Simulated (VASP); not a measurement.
# CdCu3 (Pm-3m) in VASP: notebook, part 2 of 2

VASP 6.6.1. Earlier steps stand in the parts before.

## Step 4: Single point, PBEsol

This run uses another cell than the first one, of 13.44 Å³/atom.

INCAR

```
PREC = Accurate
ENCUT = 520
EDIFF = 1E-6
ISMEAR = -1
SIGMA = 0.1
LREAL = False
LASPH = True
NELM = 60
ALGO = Normal
ISIF = 2
LWAVE = False
LCHARG = True
GGA = PS
LELF = True
LVHAR = True
NBANDS = 30
```

KPOINTS

```
regular mesh
0
Gamma
  6 6 6
```

POSCAR

```
CdCu3
1.0
    3.7739959996      0.0000000000      0.0000000000
    0.0000000000      3.7739959996      0.0000000000
    0.0000000000      0.0000000000      3.7739959996
Cd Cu
1 3
Direct
    0.0000000000      0.0000000000      0.0000000000
    0.0000000000      0.5000000000      0.5000000000
    0.5000000000      0.0000000000      0.5000000000
    0.5000000000      0.5000000000      0.0000000000
```

Started as:

```bash
cat potpaw_PBE.64/Cd/POTCAR potpaw_PBE.64/Cu/POTCAR > POTCAR
mpirun -np 1 vasp_std > vasp.out
```

Run time: 17 s. Hardware: 1 thread of Intel Xeon 6975P-C (Granite Rapids), shared host; peak memory 0.17 GiB.

It converged, with:

| Property | Result |
| --- | --- |
| Free energy | -13.8557 eV |
| Pressure | -0.5 GPa |
| Band gap on the k mesh | zero (an odd number of electrons rules out a gap without spin polarisation) |

Levels at points of the mesh, in eV from the Fermi level:
| k point | band 19 | band 20 | band 21 | band 22 | band 23 | band 24 | band 25 | band 26 |
| --- | --- | --- | --- | --- | --- | --- | --- | --- |
| (0.00, 0.00, 0.00) | -1.87 | -1.87 | -1.87 | 0.57 | 0.57 | 0.57 | 5.62 | 5.62 |
| (0.50, 0.00, 0.00) | -2.62 | -2.57 | -2.24 | -1.87 | 4.81 | 4.81 | 5.13 | 5.13 |
| (0.50, 0.50, 0.00) | -2.57 | -2.46 | -1.63 | -1.46 | -0.98 | -0.98 | 8.22 | 8.26 |
| (0.50, 0.50, 0.50) | -2.01 | -2.01 | -1.85 | -1.85 | -1.85 | -1.23 | 2.24 | 2.47 |

Caveat: the PAW data sets were made with another functional, which shifts forces and pressure a little.

## Step 5: Single point, PBEsol

This run uses another cell than the first one, of 14.00 Å³/atom.

INCAR

```
ALGO = Normal ; EDIFF = 1E-6
ENCUT = 520 ; GGA = PS
ISIF = 2 ; ISMEAR = -1
LASPH = T ; LCHARG = F
LREAL = F ; LWAVE = F
NBANDS = 30 ; NELM = 80
PREC = Accurate ; SIGMA = 0.1
```

KPOINTS

```
k-points
0
Gamma
  6 6 6
```

POSCAR

```
CdCu3
1.0
    3.8257010000      0.0000000000      0.0000000000
    0.0000000000      3.8257010000      0.0000000000
    0.0000000000      0.0000000000      3.8257010000
Cd Cu
1 3
Direct
    0.0000000000      0.0000000000      0.0000000000
    0.0000000000      0.5000000000      0.5000000000
    0.5000000000      0.0000000000      0.5000000000
    0.5000000000      0.5000000000      0.0000000000
```

Potentials or basis: VASP PAW PBE potentials, release 64 (Cd, Cu).

Started as:

```bash
cat potpaw_PBE.64/Cd/POTCAR potpaw_PBE.64/Cu/POTCAR > POTCAR
mpirun -np 1 vasp_std > vasp.out
```

OUTCAR:

```text
EDIFF = 1E-6
   ENCUT = 520
   GGA = PS
   ISIF = 2
   ISMEAR = -1
   LASPH = T
   LREAL = F
   NELM = 80
   PREC = Accurate

 ion  position               nearest neighbor table
   1  0.000  0.000  0.000-   2 2.71   3 2.71   4 2.71   2 2.71   3 2.71   2 2.71   4 2.71   2 2.71
                             3 2.71   4 2.71   3 2.71   4 2.71
   2  0.000  0.500  0.500-   1 2.71   3 2.71   4 2.71   1 2.71   4 2.71   1 2.71   3 2.71   1 2.71
                             3 2.71   4 2.71   4 2.71   3 2.71
[... 857 lines left out ...]
  --------------------------------------------------------------------------------------
  -------------------------------------------------------------------------------------
  Total       -1.7945646     -1.7945646     -1.7945646     -0.0000000     -0.0000000     -0.0000000
  in kB      -51.3495465    -51.3495465    -51.3495465     -0.0000000     -0.0000000     -0.0000000
  external PRESSURE =     -51.3495465 kB  Pullay stress =       0.0000000 kB

 VOLUME and BASIS-vectors are now :
 -----------------------------------------------------------------------------
  energy-cutoff  :      520.00
  volume of cell :       55.99
      direct lattice vectors                 reciprocal lattice vectors
     3.825701000  0.000000000  0.000000000     0.261390004  0.000000000  0.000000000
     0.000000000  3.825701000  0.000000000     0.000000000  0.261390004  0.000000000
     0.000000000  0.000000000  3.825701000     0.000000000  0.000000000  0.261390004

 POSITION                                       TOTAL-FORCE (eV/Angst)
 -----------------------------------------------------------------------------------
      0.00000      0.00000      0.00000         0.000000      0.000000      0.000000
      0.00000      1.91285      1.91285         0.000000      0.000000      0.000000
      1.91285      0.00000      1.91285         0.000000      0.000000      0.000000
      1.91285      1.91285      0.00000         0.000000      0.000000      0.000000
 -----------------------------------------------------------------------------------
    total drift:                                0.000000      0.000000      0.000000

  FREE ENERGIE OF THE ION-ELECTRON SYSTEM (eV)
  ---------------------------------------------------
  free  energy   TOTEN  =       -13.8140744123 eV

  energy  without entropy=      -13.7690601647  energy(sigma->0) =      -13.79156729
```

Run time: 15 s. Hardware: 1 thread of Intel Xeon 6975P-C (Granite Rapids), shared host; peak memory 0.17 GiB.

What came out:

| Property | Result |
| --- | --- |
| Free energy | -13.8141 eV |
| Pressure | -5.1 GPa |
| Band gap on the k mesh | zero (an odd number of electrons rules out a gap without spin polarisation) |

Levels at points of the mesh, in eV from the Fermi level:
```csv
k point,band 18,band 19,band 20,band 21,band 22,band 23,band 24,band 25,band 26,band 27
"(0.00, 0.00, 0.00)",-2.01,-1.83,-1.83,-1.83,0.62,0.62,0.62,5.36,5.36,5.42
"(0.50, 0.00, 0.00)",-2.56,-2.54,-2.49,-2.17,-1.83,4.68,4.68,5.00,5.00,6.37
"(0.50, 0.50, 0.00)",-2.64,-2.49,-2.39,-1.63,-1.45,-0.98,-0.98,8.00,8.02,8.14
"(0.50, 0.50, 0.50)",-1.96,-1.96,-1.96,-1.72,-1.72,-1.72,-1.10,2.05,2.30,2.30
```

Caveat: the cell stands under tension; the PAW data sets were made with another functional, which shifts forces and pressure a little.

## Step 6: Single point, PBEsol

This run uses another cell than the first one, of 14.56 Å³/atom.

INCAR

```
  PREC = Accurate
  ENCUT = 520
  EDIFF = 1E-6
  ISMEAR = -1
  SIGMA = 0.1
  LREAL = False
  LASPH = True
  NELM = 100
  ALGO = Normal
  ISIF = 2
  LWAVE = False
  LCHARG = False
  GGA = PS
  NBANDS = 30
```

KPOINTS

```
regular mesh
0
Gamma
  6 6 6
```

POSCAR

```
CdCu3
1.0
    3.8760449444      0.0000000000      0.0000000000
    0.0000000000      3.8760449444      0.0000000000
    0.0000000000      0.0000000000      3.8760449444
Cd Cu
1 3
Direct
    0.0000000000      0.0000000000      0.0000000000
    0.0000000000      0.5000000000      0.5000000000
    0.5000000000      0.0000000000      0.5000000000
    0.5000000000      0.5000000000      0.0000000000
```

Potentials or basis: VASP PAW PBE potentials, release 64 (Cd, Cu).

Started as:

```bash
cat potpaw_PBE.64/Cd/POTCAR potpaw_PBE.64/Cu/POTCAR > POTCAR
mpirun -np 1 vasp_std > vasp.out
```

OUTCAR:

```text
PREC = Accurate
   ENCUT = 520
   EDIFF = 1E-6
   ISMEAR = -1
   LREAL = False
   LASPH = True
   NELM = 100
   ISIF = 2
   GGA = PS

 ion  position               nearest neighbor table
   1  0.000  0.000  0.000-   2 2.74   3 2.74   4 2.74   2 2.74   3 2.74   2 2.74   4 2.74   2 2.74
                             3 2.74   4 2.74   3 2.74   4 2.74
   2  0.000  0.500  0.500-   1 2.74   3 2.74   4 2.74   1 2.74   4 2.74   1 2.74   3 2.74   1 2.74
                             3 2.74   4 2.74   4 2.74   3 2.74
   3  0.500  0.000  0.500-   1 2.74   2 2.74   4 2.74   1 2.74   4 2.74   2 2.74   4 2.74   4 2.74
                             1 2.74   2 2.74   1 2.74   2 2.74
   4  0.500  0.500  0.000-   1 2.74   2 2.74   3 2.74   2 2.74   3 2.74   1 2.74   3 2.74   3 2.74
                             1 2.74   2 2.74   2 2.74   1 2.74

  LATTYP: Found a simple cubic cell.
 ALAT       =     3.8760449444

  Lattice vectors:

 A1 = (   3.8760449444,   0.0000000000,   0.0000000000)
 A2 = (   0.0000000000,   3.8760449444,   0.0000000000)
 A3 = (   0.0000000000,   0.0000000000,   3.8760449444)

Analysis of symmetry for initial positions (statically):
=====================================================================
 Subroutine PRICEL returns:
 Original cell was already a primitive cell.

 Routine SETGRP: Setting up the symmetry group for a
 simple cubic supercell.

 Subroutine GETGRP returns: Found 48 space group operations
 (whereof 48 operations were pure point group operations)
 out of a pool of 48 trial point group operations.

The static configuration has the point symmetry O_h .

Analysis of symmetry for dynamics (positions and initial velocities):
=====================================================================
 Subroutine PRICEL returns:
 Original cell was already a primitive cell.

 Routine SETGRP: Setting up the symmetry group for a
 simple cubic supercell.

 Subroutine GETGRP returns: Found 48 space group operations
 (whereof 48 operations were pure point group operations)
 out of a pool of 48 trial point group operations.

The dynamic configuration has the point symmetry O_h .

 Subroutine INISYM returns: Found 48 space group operations
 (whereof 48 operations are pure point group operations),
 and found     1 'primitive' translations

----------------------------------------------------------------------------------------

                                     Primitive cell

  volume of cell :      58.2326

  direct lattice vectors                    reciprocal lattice vectors
     3.876044944  0.000000000  0.000000000     0.257994944  0.000000000  0.000000000
     0.000000000  3.876044944  0.000000000     0.000000000  0.257994944  0.000000000
     0.000000000  0.000000000  3.876044944     0.000000000  0.000000000  0.257994944

  length of vectors
     3.876044944  3.876044944  3.876044944     0.257994944  0.257994944  0.257994944

  position of ions in fractional coordinates (direct lattice)
     0.000000000  0.000000000  0.000000000
     0.000000000  0.500000000  0.500000000
     0.500000000  0.000000000  0.500000000
     0.500000000  0.500000000  0.000000000

  ion indices of the primitive-cell ions
   primitive index   ion index
                 1           1
                 2           2
                 3           3
[... 25 lines left out ...]

 Found     20 irreducible k-points:

 Following reciprocal coordinates:
            Coordinates               Weight
  0.000000  0.000000  0.000000      1.000000
  0.166667  0.000000  0.000000      6.000000
  0.333333  0.000000  0.000000      6.000000
  0.500000  0.000000  0.000000      3.000000
  0.166667  0.166667  0.000000     12.000000
  0.333333  0.166667  0.000000     24.000000
[... 12 lines left out ...]
  0.500000  0.500000  0.333333      6.000000
  0.500000  0.500000  0.500000      1.000000
   k-points           NKPTS =     20   k-points in BZ     NKDIM =     20   number of bands    NBANDS=     30
   number of dos      NEDOS =    301   number of ions     NIONS =      4
   total plane-waves  NPLWV =  27000
   dimension x,y,z NGX =    30 NGY =   30 NGZ =   30
   dimension x,y,z NGXF=    60 NGYF=   60 NGZF=   60
   ions per type =               1   3
   NGX,Y,Z   is equivalent  to a cutoff of  12.87, 12.87, 12.87 a.u.
   NGXF,Y,Z  is equivalent  to a cutoff of  25.73, 25.73, 25.73 a.u.
 SYSTEM =  unknown system
   PREC   = accura    normal or accurate (medium, high low for compatibility)
   ISTART =      0    job   : 0-new  1-cont  2-samecut
   ICHARG =      2    charge: 1-file 2-atom 10-const
   ISPIN  =      1    spin polarized calculation?
   LNONCOLLINEAR =      F non collinear calculations
   LSORBIT =      F    spin-orbit coupling
   LASPH  =      T    aspherical Exc in radial PAW
   ENCUT  =  520.0 eV  38.22 Ry    6.18 a.u.   7.21  7.21  7.21*2*pi/ulx,y,z
   NELM   =    100;   NELMIN=  2; NELMDL= -5     # of ELM steps
   EDIFF  = 0.1E-05   stopping-criterion for ELM
   LREAL  =      F    real-space projection
   EDIFFG = 0.1E-04   stopping-criterion for IOM
   NSW    =      0    number of steps for IOM
   IBRION =     -1    ionic relax: 0-MD 1-quasi-New 2-CG
   NFREE  =      0    steps in history (QN), initial steepest desc. (CG)
   ISIF   =      2    stress and relaxation
   ISYM   =      2    0-nonsym 1-usesym 2-fastsym
   POTIM  = 0.5000    time-step for ionic-motion
   TEBEG  =    0.0;   TEEND  =   0.0 temperature during run
   PSTRESS=    0.0 pullay stress
   NELECT =      45.0000    total number of electrons
   NUPDOWN=      -1.0000    fix difference up-down
   EMIN   =  10.00;   EMAX   =-10.00  energy-range for DOS
   EFERMI =   0.00;   METHOD = LEGACY
   ISMEAR =    -1;   SIGMA  =   0.10  broadening in eV -4-tet -1-fermi 0-gaus
   EFERMI_NEDOS =   21; number of points for ismear=-14 and -15
   IALGO  =     38    algorithm
   IMIX   =      4    mixing-type and parameters
     AMIX     =   0.40;   BMIX     =  1.00
     AMIX_MAG =   1.60;   BMIX_MAG =  1.00
  volume/ion in A,a.u.               =      14.56        98.24
  Fermi-wavevector in a.u.,A,eV,Ry     =   1.502301  2.838937 30.707089  2.256907
  Thomas-Fermi vector in A             =   2.613559
   LORBIT       =      0    0 simple, 1 ext, 2 COOP (PROOUT), +10 PAW based schemes
   GGA     = PS    functional components
   LHFCALC =     F    Hartree Fock is set to
   AEXX    =    0.0000 exact exchange contribution
   IVDW    =     0    specifies the selected vdW correction
   LEPSILON=     F    determine dielectric tensor
   LRPA    =     F    only Hartree local field effects (RPA)
 non-spin polarized calculation
  energy-cutoff  :      520.00
  volume of cell :       58.23
 maximum number of plane-waves:      1596
 NGX is ok and might be reduce to    30
   NGX = 15   NGY = 15   NGZ = 15

 number of electron      44.9999933 magnetization

 Free energy of the ion-electron system (eV)
  ---------------------------------------------------
  ext. energy  EPLUGINS =         0.00000000
  ---------------------------------------------------
  free energy    TOTEN  =       -13.71438133 eV

  energy without entropy =      -13.66547812  energy(sigma->0) =      -13.68992973

 E-fermi :   5.4011     XC(G=0): -12.1949

 val. band max:        5.2747196634   @ k =   0.5000   0.3333   0.3333
 cond. band min:       5.5043556285   @ k =   0.5000   0.3333   0.3333
 fundamental gap:      0.2296359651
 Fermi energy:         5.4011105714

 k-point     1 :       0.0000    0.0000    0.0000
  band No.  band energies     occupation
      1      -3.6926      2.00000
      2      -3.6330      2.00000
      3      -3.6330      2.00000
      4      -3.3541      2.00000
      5      -3.3541      2.00000
      6      -3.3541      2.00000
[... 649 lines left out ...]
     29      23.0469      0.00000
     30      23.0505      0.00000

------------------------ aborting loop because EDIFF is reached ----------------------------------------

  FORCE on cell =-STRESS in cart. coord.  units (eV):
  Direction    XX          YY          ZZ          XY          YZ          ZX
  --------------------------------------------------------------------------------------
  -------------------------------------------------------------------------------------
  Total       -3.1935717     -3.1935717     -3.1935717     -0.0000000      0.0000000     -0.0000000
  in kB      -87.8659957    -87.8659957    -87.8659957     -0.0000000      0.0000000     -0.0000000
  external PRESSURE =     -87.8659957 kB  Pullay stress =       0.0000000 kB

 VOLUME and BASIS-vectors are now :
 -----------------------------------------------------------------------------
  energy-cutoff  :      520.00
  volume of cell :       58.23
      direct lattice vectors                 reciprocal lattice vectors
     3.876044944  0.000000000  0.000000000     0.257994944  0.000000000  0.000000000
     0.000000000  3.876044944  0.000000000     0.000000000  0.257994944  0.000000000
     0.000000000  0.000000000  3.876044944     0.000000000  0.000000000  0.257994944

 POSITION                                       TOTAL-FORCE (eV/Angst)
 -----------------------------------------------------------------------------------
      0.00000      0.00000      0.00000         0.000000      0.000000      0.000000
      0.00000      1.93802      1.93802         0.000000      0.000000      0.000000
      1.93802      0.00000      1.93802         0.000000      0.000000      0.000000
      1.93802      1.93802      0.00000         0.000000      0.000000      0.000000
 -----------------------------------------------------------------------------------
    total drift:                                0.000000      0.000000     -0.000000

  FREE ENERGIE OF THE ION-ELECTRON SYSTEM (eV)
  ---------------------------------------------------
  free  energy   TOTEN  =       -13.7143813347 eV

  energy  without entropy=      -13.6654781185  energy(sigma->0) =      -13.68992973
```

OSZICAR:

```text
N       E                     dE             d eps       ncg     rms          rms(c)
DAV:   1     0.370009719101E+03    0.37001E+03   -0.21332E+04  1312   0.237E+03
DAV:   2     0.131942372482E+02   -0.35682E+03   -0.33953E+03  1200   0.406E+02
DAV:   3    -0.160502723141E+02   -0.29245E+02   -0.27633E+02  1350   0.159E+02
DAV:   4    -0.166509558341E+02   -0.60068E+00   -0.59985E+00  1420   0.281E+01
DAV:   5    -0.166573667740E+02   -0.64109E-02   -0.64107E-02  1652   0.247E+00    0.163E+01
DAV:   6    -0.160986265432E+02    0.55874E+00   -0.35401E+01  1386   0.117E+02    0.996E+00
DAV:   7    -0.137235178369E+02    0.23751E+01   -0.85470E+00  1394   0.680E+01    0.379E+00
DAV:   8    -0.137409926863E+02   -0.17475E-01   -0.50209E-01  1786   0.756E+00    0.271E+00
DAV:   9    -0.137237626529E+02    0.17230E-01   -0.18851E-01  1530   0.878E+00    0.662E-01
DAV:  10    -0.137145596507E+02    0.92030E-02   -0.41813E-02  1484   0.443E+00    0.124E-01
DAV:  11    -0.137143999272E+02    0.15972E-03   -0.16973E-03  1674   0.705E-01    0.387E-02
DAV:  12    -0.137143820583E+02    0.17869E-04   -0.94037E-05  1518   0.134E-01    0.156E-02
DAV:  13    -0.137143813347E+02    0.72364E-06   -0.70130E-06  1750   0.375E-02
   1 F= -.13714381E+02 E0= -.13689930E+02  d E =-.489032E-01
```

stdout:

```text
POSCAR found type information on POSCAR CdCu
 POSCAR found :  2 types and       4 ions
 scaLAPACK will be used
 -----------------------------------------------------------------------------
|                                                                             |
|                                                                             |
|     You enforced a specific xc type in the INCAR file but a different       |
|     I HOPE YOU KNOW WHAT YOU ARE DOING!                                     |
|                                                                             |
 -----------------------------------------------------------------------------

 LDA part: xc-table for (Slater+PW92), standard interpolation
 POSCAR, INCAR and KPOINTS ok, starting setup
 FFT: planning ... GRIDC
 FFT: planning ... GRID_SOFT
 FFT: planning ... GRID
 WAVECAR not read
 entering main loop
```

Wall time 19 s (1 thread of Intel Xeon 6975P-C (Granite Rapids), shared host); peak memory 0.18 GiB.

Results:

```yaml
Free_energy: -13.7144 eV
Pressure: -8.8 GPa
Band_gap_on_the_k_mesh: zero (an odd number of electrons rules out a gap without spin polarisation)
```

Levels at points of the mesh, in eV from the Fermi level:
```
           k point  band 18  band 19  band 20  band 21  band 22  band 23  band 24  band 25  band 26  band 27
(0.00, 0.00, 0.00)    -1.96    -1.79    -1.79    -1.79     0.67     0.67     0.67     5.12     5.12     5.17
(0.50, 0.00, 0.00)    -2.48    -2.46    -2.41    -2.12    -1.79     4.57     4.57     4.89     4.89     6.11
(0.50, 0.50, 0.00)    -2.56    -2.41    -2.31    -1.62    -1.44    -0.98    -0.98     7.77     7.84     7.92
(0.50, 0.50, 0.50)    -1.91    -1.91    -1.91    -1.59    -1.59    -1.59    -0.98     1.87     2.15     2.15
```

Caveat: the cell stands under tension; the PAW data sets were made with another functional, which shifts forces and pressure a little.

## Step 7: Summary

```tsv
cell	gap on the mesh (eV)	pressure (GPa)
a = 3.666 Å, 4 atoms	none	13.5
a = 3.721 Å, 4 atoms	none	5.5
a = 3.774 Å, 4 atoms	none	-0.5
a = 3.826 Å, 4 atoms	none	-5.1
a = 3.876 Å, 4 atoms	none	-8.8
```

Alike in all rows: task single point; level PBEsol; potentials or basis VASP PAW PBE potentials, release 64 (Cd, Cu); no spin polarisation; k mesh 6 × 6 × 6; cutoff (eV) 520; smearing fermi-dirac 0.1 eV.

Caveats: the PAW data sets were made with another functional, which shifts forces and pressure a little; the cell stands under pressure (at least some runs); the cell stands under tension (at least some runs).

Total energies depend on the potentials used, so only differences within one code and one set of settings carry meaning.
